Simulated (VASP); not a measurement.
# Si63C63Se (a cell with a defect) in VASP: single point with PBE

Aim: the single point of Si63C63Se (a cell with a defect) with PBE.

All numbers are computed with VASP 6.6.1; they aren't measurements. Logs are shortened: lines on timing, memory, paths and dates and some standing lists are left out, and cuts for length are marked.

### Step 1. The cell of the first run

The cell holds a defect, 127 atoms: a = 12.388 Å, b = 12.388 Å, c = 12.388 Å, α = 60.00°, β = 60.00°, γ = 60.00°.

### Step 2. Single point, PBE

INCAR

```
PREC = Accurate
ENCUT = 520
EDIFF = 1E-6
ISMEAR = 0
SIGMA = 0.01
LREAL = Auto
LASPH = T
NELM = 120
ALGO = Normal
ISIF = 2
LWAVE = F
LCHARG = F
GGA = PE
NELECT = 508.0
NBANDS = 324
GGA_COMPAT = F
```

KPOINTS

```
Automatic mesh
0
Gamma
  1 1 1
  0.25 0.25 0.25
```

POSCAR

```
Si63C63Se
1.0
    0.0000000000      8.7594100000      8.7594100000
    8.7594100000      0.0000000000      8.7594100000
    8.7594100000      8.7594100000      0.0000000000
Si C Se
63 63 1
Direct
    0.1861249591      0.1879062031      0.1878656599
    0.1861093680      0.1857012769      0.4370759166
    0.1865468858      0.1860932489      0.6884452930
    0.1860831301      0.1856552895      0.9409820597
    0.1861064586      0.4371090806      0.1856575331
    0.1863098992      0.4287845510      0.4287555605
[... 119 lines left out ...]
    0.7518547885      0.7492812381      0.7492368916
    0.3127113501      0.4802388270      0.4805332610
```

Potentials or basis: VASP PAW PBE potentials, release 64 (Si, C, Se).

Started as:

```bash
$ cat potpaw_PBE.64/Si/POTCAR potpaw_PBE.64/C/POTCAR potpaw_PBE.64/Se/POTCAR > POTCAR
$ mpirun -np 1 vasp_std > vasp.out
```

OUTCAR:

```text
PREC = Accurate
   ENCUT = 520
   EDIFF = 1E-6
   ISMEAR = 0
   LREAL = Auto
   LASPH = T
   NELM = 120
   ISIF = 2
   GGA = PE
   NELECT = 508.0

 ion  position               nearest neighbor table
   1  0.186  0.188  0.188-  84 1.89  81 1.89  85 1.89  69 1.90   8 3.07  14 3.07   4 3.07  13 3.07
                             5 3.07   2 3.07  17 3.09  48 3.09  28 3.10  20 3.10  49 3.10  52 3.10
   2  0.186  0.186  0.437-  82 1.88  70 1.89  85 1.89  86 1.90   6 2.96  14 3.02   1 3.07  49 3.08
                            29 3.09  15 3.09  18 3.09  53 3.09  50 3.10  17 3.10   5 3.11   3 3.12
   3  0.187  0.186  0.688-  83 1.89  71 1.89  86 1.90  87 1.91  15 3.08  54 3.08  16 3.08  51 3.09
                            50 3.09  30 3.10  19 3.11   6 3.12  18 3.12   2 3.12   4 3.12   7 3.13
   4  0.186  0.186  0.941-  80 1.88  68 1.89  84 1.89  87 1.90   7 2.96  13 3.03   1 3.07  48 3.08
                            31 3.09  55 3.09  16 3.09  51 3.10  19 3.10  20 3.10   8 3.12   3 3.12
   5  0.186  0.437  0.186-  88 1.88  73 1.89  85 1.89  89 1.90   6 2.96   8 3.02   1 3.07  52 3.08
                            23 3.09  12 3.09  21 3.09  53 3.09  56 3.10  17 3.10   2 3.11   9 3.12
   6  0.186  0.429  0.429-  86 1.85  89 1.85  74 1.87 127 2.38   2 2.96   5 2.96  53 2.98  18 3.07
                            21 3.07   3 3.12   9 3.12  57 3.14  54 3.14
   7  0.185  0.430  0.708-  90 1.85  87 1.86  75 1.86 127 2.36   8 2.95   4 2.96  55 2.97  22 3.07
                            19 3.07  11 3.11  58 3.13   3 3.13  54 3.14
   8  0.186  0.437  0.941-  88 1.88  72 1.89  90 1.89  84 1.89   7 2.95   5 3.02   1 3.07  52 3.08
                            23 3.08  12 3.09  55 3.09  59 3.10  22 3.10  20 3.10   4 3.12  11 3.12
   9  0.187  0.688  0.186-  91 1.89  77 1.89  89 1.90  92 1.91  12 3.08  57 3.08  16 3.08  60 3.09
[... 170 lines left out ...]
 125  0.752  0.749  0.500-  57 1.89  42 1.89  45 1.90  41 1.90
 126  0.752  0.749  0.749-  58 1.89  46 1.90  43 1.90  42 1.90
 127  0.313  0.480  0.481-   7 2.36  10 2.37   6 2.38

  LATTYP: Found a face centered cubic cell.
 ALAT       =    17.5188200000

  Lattice vectors:

 A1 = (   0.0000000000,   8.7594100000,   8.7594100000)
 A2 = (   8.7594100000,   0.0000000000,   8.7594100000)
 A3 = (   8.7594100000,   8.7594100000,   0.0000000000)

Analysis of symmetry for initial positions (statically):
=====================================================================
 Subroutine PRICEL returns:
 Original cell was already a primitive cell.

 Routine SETGRP: Setting up the symmetry group for a
 face centered cubic supercell.

 Subroutine GETGRP returns: Found  1 space group operations
 (whereof  1 operations were pure point group operations)
 out of a pool of 48 trial point group operations.

The static configuration has the point symmetry C_1 .

[... 223 lines left out ...]
   PSTRESS=    0.0 pullay stress
   NELECT =     508.0000    total number of electrons
   NUPDOWN=      -1.0000    fix difference up-down
   EMIN   =  10.00;   EMAX   =-10.00  energy-range for DOS
   EFERMI =   0.00;   METHOD = LEGACY
   ISMEAR =     0;   SIGMA  =   0.01  broadening in eV -4-tet -1-fermi 0-gaus
   EFERMI_NEDOS =   21; number of points for ismear=-14 and -15
   IALGO  =     38    algorithm
   IMIX   =      4    mixing-type and parameters
     AMIX     =   0.40;   BMIX     =  1.00
     AMIX_MAG =   1.60;   BMIX_MAG =  1.00
  volume/ion in A,a.u.               =      10.58        71.42
  Fermi-wavevector in a.u.,A,eV,Ry     =   1.183617  2.236712 19.061073  1.400949
  Thomas-Fermi vector in A             =   2.319848
   LORBIT       =      0    0 simple, 1 ext, 2 COOP (PROOUT), +10 PAW based schemes
   GGA     = PE    functional components
   LHFCALC =     F    Hartree Fock is set to
   AEXX    =    0.0000 exact exchange contribution
   IVDW    =     0    specifies the selected vdW correction
   LEPSILON=     F    determine dielectric tensor
   LRPA    =     F    only Hartree local field effects (RPA)
 non-spin polarized calculation
 Gauss-broadening in eV      SIGMA  =   0.01
  energy-cutoff  :      520.00
  volume of cell :     1344.17
 maximum number of plane-waves:     36152
 NGX is ok and might be reduce to    96
   NGX = 47   NGY = 47   NGZ = 47

 number of electron     508.0000042 magnetization

 Free energy of the ion-electron system (eV)
  ---------------------------------------------------
  ext. energy  EPLUGINS =         0.00000000
  ---------------------------------------------------
  free energy    TOTEN  =      -959.55150801 eV

  energy without entropy =     -959.55150801  energy(sigma->0) =     -959.55150801

 E-fermi :   8.3658     XC(G=0): -11.2475

 val. band max:        8.2756167342   @ k =   0.0000   0.0000  -0.2500
 cond. band min:       8.4595587457   @ k =   0.2500   0.2500   0.2500
 fundamental gap:      0.1839420115
 Fermi energy:         8.3657873230

 k-point     1 :       0.2500    0.2500    0.2500
  band No.  band energies     occupation
      1      -7.3809      2.00000
      2      -6.8191      2.00000
      3      -6.5612      2.00000
      4      -6.3884      2.00000
      5      -6.3094      2.00000
      6      -6.1893      2.00000
[... 1065 lines left out ...]
    265      11.4448      0.00000
    266      11.5249      0.00000
 [bands above 266 left out]

------------------------ aborting loop because EDIFF is reached ----------------------------------------

  FORCE on cell =-STRESS in cart. coord.  units (eV):
  Direction    XX          YY          ZZ          XY          YZ          ZX
  --------------------------------------------------------------------------------------
  -------------------------------------------------------------------------------------
  Total       -8.6666241     -9.4414265     -9.4049194      3.7055002     -4.1807643      3.6801510
  in kB      -10.3301347    -11.2536561    -11.2101416      4.4167505     -4.9832389      4.3865356
  external PRESSURE =     -10.9313108 kB  Pullay stress =       0.0000000 kB

 VOLUME and BASIS-vectors are now :
 -----------------------------------------------------------------------------
  energy-cutoff  :      520.00
  volume of cell :     1344.17
      direct lattice vectors                 reciprocal lattice vectors
     0.000000000  8.759410000  8.759410000    -0.057081470  0.057081470  0.057081470
     8.759410000  0.000000000  8.759410000     0.057081470 -0.057081470  0.057081470
     8.759410000  8.759410000  0.000000000     0.057081470  0.057081470 -0.057081470

 POSITION                                       TOTAL-FORCE (eV/Angst)
 -----------------------------------------------------------------------------------
      3.29154      3.27594      3.27629         0.012091      0.011876      0.010391
      5.45516      5.45874      3.25684         0.023930     -0.016361      0.023404
      7.66044      7.66442      3.26411         0.033094      0.039255      0.022492
      9.86868      9.87243      3.25621        -0.024695      0.005283      0.017290
      5.45507      3.25643      5.45900         0.025810      0.024067     -0.015783
      7.51155      5.38761      5.38786         0.051161     -0.032005     -0.031425
[... 119 lines left out ...]
     13.12613     13.14868     13.14907        -0.015981     -0.009489     -0.010148
      8.41580      6.94835      6.94578        -0.194955     -0.088346     -0.055470
 -----------------------------------------------------------------------------------
    total drift:                                0.002676     -0.049651     -0.032581

  FREE ENERGIE OF THE ION-ELECTRON SYSTEM (eV)
  ---------------------------------------------------
  free  energy   TOTEN  =      -959.5515080115 eV

  energy  without entropy=     -959.5515080115  energy(sigma->0) =     -959.55150801
```

OSZICAR:

```text
N       E                     dE             d eps       ncg     rms          rms(c)
DAV:   1     0.165622212093E+04    0.16562E+04   -0.23275E+05  2592   0.142E+03
DAV:   2    -0.878289409471E+03   -0.25345E+04   -0.24064E+04  3176   0.247E+02
DAV:   3    -0.107008685048E+04   -0.19180E+03   -0.18944E+03  3064   0.647E+01
[... 11 lines left out ...]
DAV:  15    -0.959551910917E+03   -0.33417E-03   -0.62240E-03  3056   0.864E-02    0.193E-01
DAV:  16    -0.959551500158E+03    0.41076E-03   -0.31367E-03  3152   0.487E-02    0.473E-02
DAV:  17    -0.959551509825E+03   -0.96665E-05   -0.33573E-04  3056   0.223E-02    0.254E-02
DAV:  18    -0.959551507062E+03    0.27624E-05   -0.61885E-05  3048   0.973E-03    0.112E-02
DAV:  19    -0.959551508742E+03   -0.16793E-05   -0.29044E-05  2928   0.509E-03    0.953E-03
DAV:  20    -0.959551508012E+03    0.73003E-06   -0.48294E-06  1640   0.226E-03
   1 F= -.95955151E+03 E0= -.95955151E+03  d E =-.978756E-38
```

stdout:

```text
POSCAR found type information on POSCAR SiC Se
 POSCAR found :  3 types and     127 ions
 scaLAPACK will be used
 LDA part: xc-table for (Slater+PW92), standard interpolation
 POSCAR, INCAR and KPOINTS ok, starting setup
 FFT: planning ... GRIDC
 FFT: planning ... GRID_SOFT
 FFT: planning ... GRID
 WAVECAR not read
 entering main loop
 the old and the new charge density differ
 old charge density:   510.00000 new  508.00001
    0.692E+01
```

It took 88 min on 1 thread of Intel Xeon Platinum 8375C at 2.90GHz (Ice Lake), shared host; peak memory 2.3 GiB.

What came out:

```
Free energy   : -959.5515 eV
Largest force : 0.261 eV/Å
```

Forces in eV/Å, atoms in the order of the input:
```
Si   0.012  0.012  0.010
Si   0.024 -0.016  0.023
Si   0.033  0.039  0.022
Si  -0.025  0.005  0.017
Si   0.026  0.024 -0.016
Si   0.051 -0.032 -0.031
Si  -0.053 -0.048 -0.095
Si   0.010  0.010 -0.023
Si   0.036  0.025  0.040
Si  -0.061 -0.089 -0.044
Si   0.009  0.014  0.012
Si   0.038  0.019  0.031
Si  -0.021  0.019  0.006
Si   0.009 -0.024  0.011
Si   0.037  0.031  0.018
Si   0.033  0.031  0.031
Si   0.026  0.024  0.024
Si   0.026 -0.033  0.034
Si  -0.114 -0.005 -0.001
Si   0.016  0.023  0.008
Si   0.030  0.039 -0.033
Si   0.000  0.051 -0.152
Si   0.036  0.043 -0.053
Si  -0.114  0.004 -0.006
Si  -0.001 -0.152  0.051
Si   0.061  0.018  0.016
Si   0.052  0.034  0.044
Si   0.016  0.009  0.023
Si   0.037 -0.051  0.042
Si   0.053  0.044  0.035
Si  -0.077  0.011  0.013
Si   0.035  0.028  0.027
Si  -0.002 -0.003 -0.084
Si   0.015  0.027  0.008
Si   0.028  0.031  0.021
Si  -0.001 -0.089 -0.004
Si  -0.095 -0.032 -0.030
Si   0.017  0.074 -0.005
Si   0.029  0.051  0.037
Si   0.015  0.007  0.025
Si   0.017 -0.006  0.074
Si   0.025  0.025  0.025
Si   0.003  0.008 -0.029
Si   0.027  0.019  0.030
Si   0.030  0.037  0.049
Si   0.003 -0.029  0.008
Si   0.017  0.015  0.015
Si   0.011  0.006  0.007
Si   0.005  0.017  0.011
Si   0.023  0.032  0.021
Si   0.029  0.023  0.023
Si   0.004  0.011  0.016
Si  -0.071  0.035  0.035
Si   0.045  0.064  0.018
Si  -0.007 -0.054  0.014
Si   0.023  0.021  0.033
Si   0.045  0.019  0.064
Si  -0.033  0.000  0.000
Si   0.017  0.017  0.014
Si   0.028  0.022  0.023
Si  -0.008  0.013 -0.050
Si   0.016  0.015  0.015
Si   0.023  0.023  0.023
C   -0.026 -0.020 -0.020
C   -0.005 -0.023 -0.005
C   -0.011 -0.015 -0.001
C   -0.021 -0.018 -0.014
C   -0.005 -0.005 -0.024
C   -0.009 -0.018 -0.019
C    0.003 -0.024 -0.025
C   -0.028 -0.024 -0.023
C   -0.013  0.000 -0.014
C    0.003 -0.025 -0.024
C   -0.013 -0.062 -0.061
C    0.009  0.010 -0.023
C   -0.021 -0.014 -0.018
C   -0.029 -0.024 -0.024
C    0.007 -0.023  0.009
C   -0.005 -0.012 -0.011
C    0.011 -0.028 -0.030
C    0.003 -0.015 -0.020
C   -0.029  0.019 -0.004
C   -0.038 -0.019 -0.020
C    0.002 -0.020 -0.014
C   -0.013 -0.016 -0.017
C    0.008  0.002 -0.012
C   -0.007  0.020 -0.010
C   -0.028 -0.004  0.019
C    0.010 -0.006  0.001
C    0.014 -0.007  0.041
C   -0.039 -0.020 -0.020
C   -0.010 -0.004  0.010
C    0.010  0.040 -0.009
C   -0.033 -0.009 -0.008
C    0.003 -0.018 -0.018
C   -0.024 -0.015 -0.028
C   -0.018 -0.019 -0.016
C    0.040  0.013 -0.031
C   -0.024 -0.029 -0.015
C   -0.003 -0.017 -0.016
C    0.156  0.112  0.073
C    0.021 -0.022 -0.007
C   -0.017 -0.017 -0.018
C    0.154  0.075  0.113
C   -0.130  0.161  0.160
C   -0.041 -0.045  0.043
C    0.040 -0.030  0.013
C    0.020 -0.005 -0.021
C   -0.042  0.042 -0.044
C   -0.041 -0.017 -0.018
C   -0.022 -0.021 -0.021
C   -0.029 -0.023 -0.029
C    0.014 -0.011  0.025
C   -0.006 -0.015 -0.012
C   -0.029 -0.031 -0.023
C   -0.013 -0.017 -0.017
C    0.009 -0.009  0.005
C   -0.018 -0.039 -0.015
C    0.015  0.026 -0.012
C    0.010  0.007 -0.009
C    0.050  0.001  0.001
C   -0.025 -0.032 -0.017
C   -0.006 -0.012 -0.015
C   -0.018 -0.015 -0.039
C   -0.026 -0.017 -0.033
C   -0.016 -0.009 -0.010
Se  -0.195 -0.088 -0.055
```

Levels at points of the mesh, in eV from the Fermi level:
```
           k point  band 252  band 253  band 254  band 255  band 256  band 257
(0.25, 0.25, 0.25)     -0.61     -0.59     -0.12      0.09      0.22      1.18
```

Caveat: the cell carries a net charge on a neutralising background, which shifts energy and pressure; the cell is charged against a uniform background, so pressure and absolute levels hang on convention.
